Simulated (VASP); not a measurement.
A run of VASP 6.6.1 is set up as follows.

File INCAR:

```
  PREC = Accurate
  ENCUT = 520
  EDIFF = 1E-6
  ISMEAR = 0
  SIGMA = 0.1
  LREAL = F
  LASPH = T
  NELM = 100
  ALGO = Normal
  ISIF = 2
  LWAVE = F
  LCHARG = F
  GGA = PE
  NBANDS = 32
```

KPOINTS

```
Automatic mesh
0
Gamma
  4 4 4
```

POSCAR

```
Sn3As
1.0
    4.8109212664      0.0000000000      0.0000000000
    0.0000000000      4.8109212664      0.0000000000
    0.0000000000      0.0000000000      4.8109212664
Sn As
3 1
Direct
    0.5000000000      0.0000000000      0.5000000000
    0.0000000000      0.5000000000      0.5000000000
    0.5000000000      0.5000000000      0.0000000000
    0.0000000000      0.0000000000      0.0000000000
```

Potentials or basis: VASP PAW PBE potentials, release 64 (Sn_d, As).

Run with:

```sh
$ cat potpaw_PBE.64/Sn_d/POTCAR potpaw_PBE.64/As/POTCAR > POTCAR
$ mpirun -np 1 vasp_std > vasp.out
```

Q: Estimate the band gap on the k mesh.

A: None (metal or under the smearing width).

Q: Estimate the pressure.

A: -3.9 GPa.

Cost: the PBE single point behind this (4 atoms in its input) needed 34 s on one MPI rank of Intel Xeon Platinum 8375C (Ice Lake). The host was shared with other jobs.
